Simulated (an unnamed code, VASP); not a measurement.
**CaBr2 in two plane-wave programs**

Wanted: the spread between two codes on one cell, functional and k mesh. The cell is taken from a series of runs on this material, whose earlier steps may have relaxed, scaled, displaced or heated it; both programs get it as it stands.

Calculated with unnamed-code development build; plane waves, with VASP 6.6.1 beside it; HSE06.

### 1. Set-up

It takes space group Pnnm (No. 58, orthorhombic). Conventional cell: a = 6.584 Å, b = 6.871 Å, c = 4.342 Å, α = 90.00°, β = 90.00°, γ = 90.00°. Nearest to Br lie 3 Ca at 2.88 to 2.90 Å. Nearest to Ca lie 6 Br at 2.88 to 2.90 Å. Farther neighbours and most contacts between anions are not listed.

### 2. The unnamed code: single point, HSE06

The unnamed code runs on its PAW soft_1 files.

A single point takes one fixed geometry, so differences don't come from the geometry; what else differs is listed under the comparison.

Contents of input.yaml:

```yaml
crystal:
  lattice:
    - [6.584, 0.0, 0.0]
    - [0.0, 6.871, 0.0]
    - [0.0, 0.0, 4.342]
  atoms:
    - { symbol: Br, position: [0.229738732, 0.8340070932, 0.5] }
    - { symbol: Br, position: [0.770261268, 0.1659929068, 0.5] }
    - { symbol: Br, position: [0.729738732, 0.6659929068, 0.0] }
    - { symbol: Br, position: [0.270261268, 0.3340070932, 0.0] }
    - { symbol: Ca, position: [0.5, 0.5, 0.5] }
    - { symbol: Ca, position: [0.0, 0.0, 0.0] }
kpoints:
  mp_grid: { grid: [2, 2, 3] }
scf:
  occupations: { method: fixed }
hamiltonian:
  xc: hse06
  pseudopotentials: { kind: paw, paw: { folder: soft_1 } }
output:
  efg: { quadrupole_moments_barn: { Br: 0.2579, Ca: -0.0408 } }
```

Run with:

```sh
$ dft run input.yaml --threads 4 --pin off --max-ram 8192MiB --backend cpu --events-out ev --progress --plain --runs-dir out
```

Numbers of over 12 decimals in the logs are rounded to 6 here.

What it wrote:

```text
Engine: dft (development build), aarch64-unknown-linux-gnu
Pseudopotentials: kind: paw
Pseudopotential: Br, paw, valence charge 7, recommended cutoff 420 eV (normal), soft_1/Br.paw
Pseudopotential: Ca, paw, valence charge 10, recommended cutoff 420 eV (normal), soft_1/Ca.paw
Functional definition: HSE06
  parameter a = 0.25
  parameter omega = 0.11/bohr
  exchange = pbe_x - a*pbe_x_sr(omega) + a*exact_x_sr(omega)
  correlation = pbe_c
davidson cushion auto → on  (no smearing: the cushion is to keep the highest requested band from converging to the state above it; pin scf.eigensolver.cushion to override)
Crystal: 6 atoms, lattice volume = 196.426 Å³
Basis set: ecut = 420 eV, 3839 PW (Γ)
Bands: 30, of which v1, the nominal top of the filled ones, is band 24 counted from 1 (23 counted from 0)
Symmetry: 8 space group operations
Space group: Pnnm (ITA 58), of the structure as read, at distance tolerance 5.8e-5 Å
k-points: 8 of 12
Non-local potential: Br, projectors of the file, l = 0: 2, l = 1: 2, l = 2: 2
Non-local potential: Ca, projectors of the file, l = 0: 3, l = 1: 2, l = 2: 2
PAW form: soft (Blöchl's): semilocal exchange-correlation on the pseudo side does not see the compensation charge
PAW frozen core: Br, regenerated for the run's functional, and the local potential with it (the file was generated under x = pbe(κ = 0.804, μ = 0.219515), c = pbe(β = 0.066725))
PAW frozen core: Ca, regenerated for the run's functional, and the local potential with it (the file was generated under x = pbe(κ = 0.804, μ = 0.219515), c = pbe(β = 0.066725))
PAW one-centre angular grid: Br, 110 points (default); XC on 64 Gauss nodes
PAW one-centre angular grid: Ca, 110 points (default); XC on 64 Gauss nodes
Initial density: superposition of atomic densities (chi_scale 0.1, normalization cell, long waves kept (reshape's long-wave potential 0.00 eV rms))
Initial wavefunctions: pseudopotential atomic-orbital guess
Functional: x = pbe(κ = 0.804, μ = 0.219515), c = pbe(β = 0.066725), warm-up for x = pbe(κ = 0.804, μ = 0.219515) + 0.25 (exact − pbe) at short range (hse, ω = 0.207870 Å⁻¹), c = pbe(β = 0.066725); HSE06 as pw.x's `hse` composes it (authors' and Libxc's form: `xc: wpbeh`)
iter 1 solved again at ethr=1.99e-2 eV; its pass at ethr=1.00e-1 eV (dr2=9.56e0 eV) is discarded
SCF iter   1: F=—  HF=-14782.073679 eV  |F-HF|=—  |Δ(HF+E_count)|=         —  Δρ=5.01e-2  dr2=1.01e1  ethr=1.99e-2  ⟨swp⟩=2.5  Hψ=1404  notcnv=0
preconditioner: auto → none  [insulator: Δε(μ)=1.996 eV  Ē_g=7.191 eV  n_scr=38 (ndim 8)  ℏωp=15.0 eV  f_vac=0.014]
iter 2 solved again at ethr=1.87e-3 eV; its pass at ethr=1.99e-2 eV (dr2=8.98e-1 eV) is discarded
SCF iter   2: F=—  HF=-14778.998014 eV  |F-HF|=—  |Δ(HF+E_count)|=    3.08e0  Δρ=1.75e-2  dr2=9.12e-1  ethr=1.87e-3  ⟨swp⟩=4.8  Hψ=1323  notcnv=0  defer=12
SCF iter   3: F=—  HF=-14778.716132 eV  |F-HF|=—  |Δ(HF+E_count)|=   2.82e-1  Δρ=6.02e-3  dr2=6.33e-2  ethr=1.87e-3  ⟨swp⟩=4.2  Hψ=673  notcnv=0  defer=12
SCF iter   4: F=—  HF=-14778.738072 eV  |F-HF|=—  |Δ(HF+E_count)|=   2.19e-2  Δρ=1.61e-3  dr2=4.81e-3  ethr=1.32e-4  ⟨swp⟩=4.8  Hψ=756  notcnv=0  defer=12
SCF iter   5: F=—  HF=-14778.739403 eV  |F-HF|=—  |Δ(HF+E_count)|=   1.33e-3  Δρ=2.17e-4  dr2=1.53e-4  ethr=1.00e-5  ⟨swp⟩=4.8  Hψ=738  notcnv=0  defer=12
SCF iter   6: F=-14778.739350 eV  HF=-14778.739355 eV  |F-HF|=4.96e-6  |Δ(HF+E_count)|=   4.77e-5  Δρ=5.44e-5  dr2=7.83e-6  ethr=3.20e-7  ⟨swp⟩=4.9  Hψ=734  notcnv=0  defer=6
SCF 1 stopped early in 6 iterations: F = -14778.739350 eV  dr2 = 7.83e-6
  greatest PAW one-centre occupation: 0.995 electrons in one spin orbital (limit 2), on the Ca atom at site 5 (counted from 0), in its partial waves of l = 0
Initial density: handed on by an earlier stage of this run
Initial wavefunctions: those handed on with the density
Functional: x = pbe(κ = 0.804, μ = 0.219515) + 0.25 (exact − pbe) at short range (hse, ω = 0.207870 Å⁻¹), c = pbe(β = 0.066725); HSE06 as pw.x's `hse` composes it (authors' and Libxc's form: `xc: wpbeh`)
Exchange kernel: α = 0.2500, screened, ω = 0.2079 Å⁻¹, Wigner–Seitz truncation, v(0) = 1006.7468 eV·Å³, q-mesh 2×2×3, nearest image of the exchange supercell L = 13.03 Å, pair-density grid 32×32×20, without the augmentation charges, whose exchange is taken in its separable form by FFT convolution over the k-point mesh (sized by the pseudopotential files, 45×45×30 at the most), smooth part of the exact exchange by density-matrix convolution
Frozen-core exchange: fock
iter 1 solved again at ethr=2.81e-5 eV; its pass at ethr=1.00e-1 eV (dr2=1.35e-2 eV) is discarded
SCF iter   1: F=—  HF=-14788.433588 eV  |F-HF|=—  |Δ(HF+E_count)|=         —  Δρ=3.31e-3  dr2=3.21e-2  ethr=2.81e-5  ⟨swp⟩=7.8  Hψ=1529  notcnv=0
eigensolver tolerance schedule calibrated: the retry pair's looser diagonalisation under-reported the residual by θ = 0.58 (0.16/decade); ethr = c·dr2/N_el runs at the constant in force after the calibration composes with the one it found (an armed cap, an earlier calibration), c = 3.8e-2
preconditioner: auto → none  [insulator: Δε(μ)=6.004 eV  Ē_g=11.723 eV  n_scr=38 (ndim 8)  ℏωp=15.0 eV  f_vac=0.043]
[...]
SCF 2 stopped early in 4 iterations: F = -14788.417693 eV  dr2 = 1.12e-6
[...]
SCF iter   3: F=—  HF=-14788.432741 eV  |F-HF|=—  |Δ(HF+E_count)|=   1.26e-5  Δρ=5.75e-5  dr2=4.40e-6  ethr=7.67e-8  ⟨swp⟩=3.5  Hψ=590  notcnv=0
SCF iter   4: F=-14788.432740 eV  HF=-14788.432740 eV  |F-HF|=3.46e-11  |Δ(HF+E_count)|=   9.74e-7  Δρ=4.13e-6  dr2=2.24e-8  ethr=9.17e-9  ⟨swp⟩=4.5  Hψ=670  notcnv=0
SCF 3 converged in 4 iterations: F = -14788.432740 eV  dr2 = 2.24e-8
hybrid outer 2: dexx = +3.369e-4 eV
Exchange kernel: α = 0.2500, screened, ω = 0.2079 Å⁻¹, Wigner–Seitz truncation, v(0) = 1006.7468 eV·Å³, q-mesh 2×2×3, nearest image of the exchange supercell L = 13.03 Å, pair-density grid 32×32×20, without the augmentation charges, whose exchange is taken in its separable form by FFT convolution over the k-point mesh (sized by the pseudopotential files, 45×45×30 at the most), smooth part of the exact exchange by density-matrix convolution
Frozen-core exchange: fock
SCF iter   1: F=—  HF=-14788.433148 eV  |F-HF|=—  |Δ(HF+E_count)|=         —  Δρ=6.99e-5  dr2=2.09e-5  ethr=1.40e-7  ⟨swp⟩=5.9  Hψ=856  notcnv=0
preconditioner: auto → none  [insulator: Δε(μ)=5.968 eV  Ē_g=11.558 eV  n_scr=38 (ndim 8)  ℏωp=15.0 eV  f_vac=0.046]
iter 2 solved again at ethr=1.98e-9 eV; its pass at ethr=4.35e-8 eV (dr2=9.49e-7 eV) is discarded
SCF iter   2: F=—  HF=-14788.433139 eV  |F-HF|=—  |Δ(HF+E_count)|=   9.10e-6  Δρ=2.63e-5  dr2=9.60e-7  ethr=1.98e-9  ⟨swp⟩=3.2  Hψ=1273  notcnv=0
SCF iter   3: F=—  HF=-14788.433138 eV  |F-HF|=—  |Δ(HF+E_count)|=   3.47e-7  Δρ=9.78e-6  dr2=1.21e-7  ethr=1.98e-9  ⟨swp⟩=3.8  Hψ=589  notcnv=0
SCF iter   4: F=-14788.433138 eV  HF=-14788.433138 eV  |F-HF|=1.64e-11  |Δ(HF+E_count)|=   3.34e-8  Δρ=7.91e-7  dr2=6.52e-10  ethr=2.53e-10  ⟨swp⟩=4.5  Hψ=672  notcnv=0
SCF 4 converged in 4 iterations: F = -14788.433138 eV  dr2 = 6.52e-10
hybrid outer 3: dexx = +1.150e-5 eV, Δε = 5.46e-3 eV (about 1.24e-3 eV left of the loop's levels)
Exchange kernel: α = 0.2500, screened, ω = 0.2079 Å⁻¹, Wigner–Seitz truncation, v(0) = 1006.7468 eV·Å³, q-mesh 2×2×3, nearest image of the exchange supercell L = 13.03 Å, pair-density grid 32×32×20, without the augmentation charges, whose exchange is taken in its separable form by FFT convolution over the k-point mesh (sized by the pseudopotential files, 45×45×30 at the most), smooth part of the exact exchange by density-matrix convolution
Frozen-core exchange: fock
SCF iter   1: F=—  HF=-14788.433153 eV  |F-HF|=—  |Δ(HF+E_count)|=         —  Δρ=1.31e-5  dr2=6.96e-7  ethr=4.79e-9  ⟨swp⟩=6.6  Hψ=847  notcnv=0
preconditioner: auto → none  [insulator: Δε(μ)=5.967 eV  Ē_g=11.554 eV  n_scr=38 (ndim 8)  ℏωp=15.0 eV  f_vac=0.046]
iter 2 solved again at ethr=7.08e-11 eV; its pass at ethr=1.45e-9 eV (dr2=3.40e-8 eV) is discarded
SCF iter   2: F=-14788.433152 eV  HF=-14788.433152 eV  |F-HF|=1.77e-8  |Δ(HF+E_count)|=   3.10e-7  Δρ=4.95e-6  dr2=3.43e-8  ethr=7.08e-11  ⟨swp⟩=3.0  Hψ=1262  notcnv=0
SCF 5 converged in 2 iterations: F = -14788.433152 eV  dr2 = 3.43e-8
hybrid outer 4: dexx = +4.547e-7 eV, Δε = 9.10e-4 eV (about 2.67e-4 eV left of the loop's levels)
the search or the solves at the SCF's close seem to have found levels that the self-consistency loop had missed (the run counts 1). By its estimate they hold under 1e-12 electrons; where the run keeps them, the occupations were computed again with them
hybrid SCF converged: 4 outer / 14 inner (+6 warm-up), |dexx| = 4.55e-7 eV, tail = 1.13e-7 eV
Stability not checked: this state was not tested for a lower state beside it, because the functional holds exact exchange (a hybrid, or Hartree-Fock), whose exchange loop this test does not read (fock_operator; see scf.lower_state_search)
Free energy (F): -14788.433153 eV
Frozen-core exchange: fock
Harris-Foulkes:  -14788.433153 eV  (|F-HF|=1.77e-8)
Internal energy: -14788.433153 eV  (E = F + TS)
E sigma→0 (E₀):  -14788.433153 eV
Fermi energy:    1.333423 eV
--- Per-component energies (eV) ---
  E_band       = -503.384599
  E_kinetic    = 1036.278091
  E_local      = -2676.862042  (includes V_loc(G=0)·N_el)
  E_nonlocal   = 383.684050
  E_hartree    = 875.170273
  E_xc         = -831.949101
  E_vxc        = -604.329882  (∫ρ·V_xc dr)
  E_exx        = -110.622769  (= α·E_x^exact, valence–valence)
  E_paw        = -11097.903036  (= ΣΔE_a)
  E_vpaw       = -171.253389  (= ΣTr[D̂ρ^β])
  E_aug_tail   = -0.000015  (compensation charges beyond the density's cutoff)
  E_ewald      = -2364.420511
  E_core_change = -1.808093  (= ΣΔE_core)
  E_smearing   = -0.000000  (= −TS)
  E_closure    = -0.000000  (closes the sum)
  Σ components = -14788.433153   (vs F -14788.433153, Δ=0.00e0)
--- PAW observables at the nuclei: V_zz in 10²¹ V/m², potentials from the cell's mean, atoms counted from 1 ---
  atom   1  Br V_zz =   -10.775887   η = 0.4926   by run symmetry: allowed   C_q = -67.1984 MHz
            electrostatic potential = -4905.272126 V   contact ρ = 301538.829663 e/Å³
  atom   2  Br V_zz =   -10.775887   η = 0.4926   by run symmetry: allowed   C_q = -67.1984 MHz
            electrostatic potential = -4905.272126 V   contact ρ = 301538.829663 e/Å³
  atom   3  Br V_zz =   -10.775887   η = 0.4926   by run symmetry: allowed   C_q = -67.1984 MHz
            electrostatic potential = -4905.272126 V   contact ρ = 301538.829663 e/Å³
  atom   4  Br V_zz =   -10.775887   η = 0.4926   by run symmetry: allowed   C_q = -67.1984 MHz
            electrostatic potential = -4905.272126 V   contact ρ = 301538.829663 e/Å³
  atom   5  Ca V_zz =    -0.758067   η = 0.2015   by run symmetry: allowed   C_q = +0.7479 MHz
            electrostatic potential = -2210.394862 V   contact ρ = 41644.215727 e/Å³
  atom   6  Ca V_zz =    -0.758067   η = 0.2015   by run symmetry: allowed   C_q = +0.7479 MHz
            electrostatic potential = -2210.394862 V   contact ρ = 41644.215727 e/Å³
--- Band table (eV; the first three rows and the last of 8) ---
  k-point 0: bands = [... 20 lower, 0.9714, 1.2829, 1.3047, 1.3334, 7.2998, 7.3220]
  k-point 1: bands = [... 20 lower, 0.2620, 0.8889, 0.9173, 0.9174, 8.2618, 8.3846]
  k-point 2: bands = [... 20 lower, 0.5882, 0.5882, 1.0878, 1.0878, 7.7997, 7.7997]
  k-point 7: bands = [... 20 lower, 0.8950, 0.8950, 0.9005, 0.9005, 8.3060, 8.3060]
  guard bands above this table: 4 of the run's 30 bands. The solve was not asked for them (output.publish_guard_bands: true or output.eigenvalues: true publishes all)
fft plans: ranked — 4 lengths (probe disabled); 16 noted on the structural route
```

Elapsed: 31 s, on 4 threads of Arm Neoverse N1, shared host; peak memory 1.5 GiB.

In the SCF lines HF is the Harris–Foulkes energy and dr2 the Hartree energy of the density residual, in eV; the loop may stop once dr2 is under the threshold and the program's other checks hold. Hψ counts applications of the Hamiltonian.

(Part 1 of 2 ends here.)

[Lines on the potential files, build, host, timing and source positions are cut from VASP's logs without a mark.]

[Logs are printed without paths, hosts, clocks, repeated set-up lines and the standing remarks that a program may print on its own settings, such as how far it seeks lower states.]

[Hosts, paths, dates, database ids (printed as entryN), source tags and the programs' standing remarks are cut or masked in the printed files.]

[VASP runs that did not converge can be left out without a line of their own.]
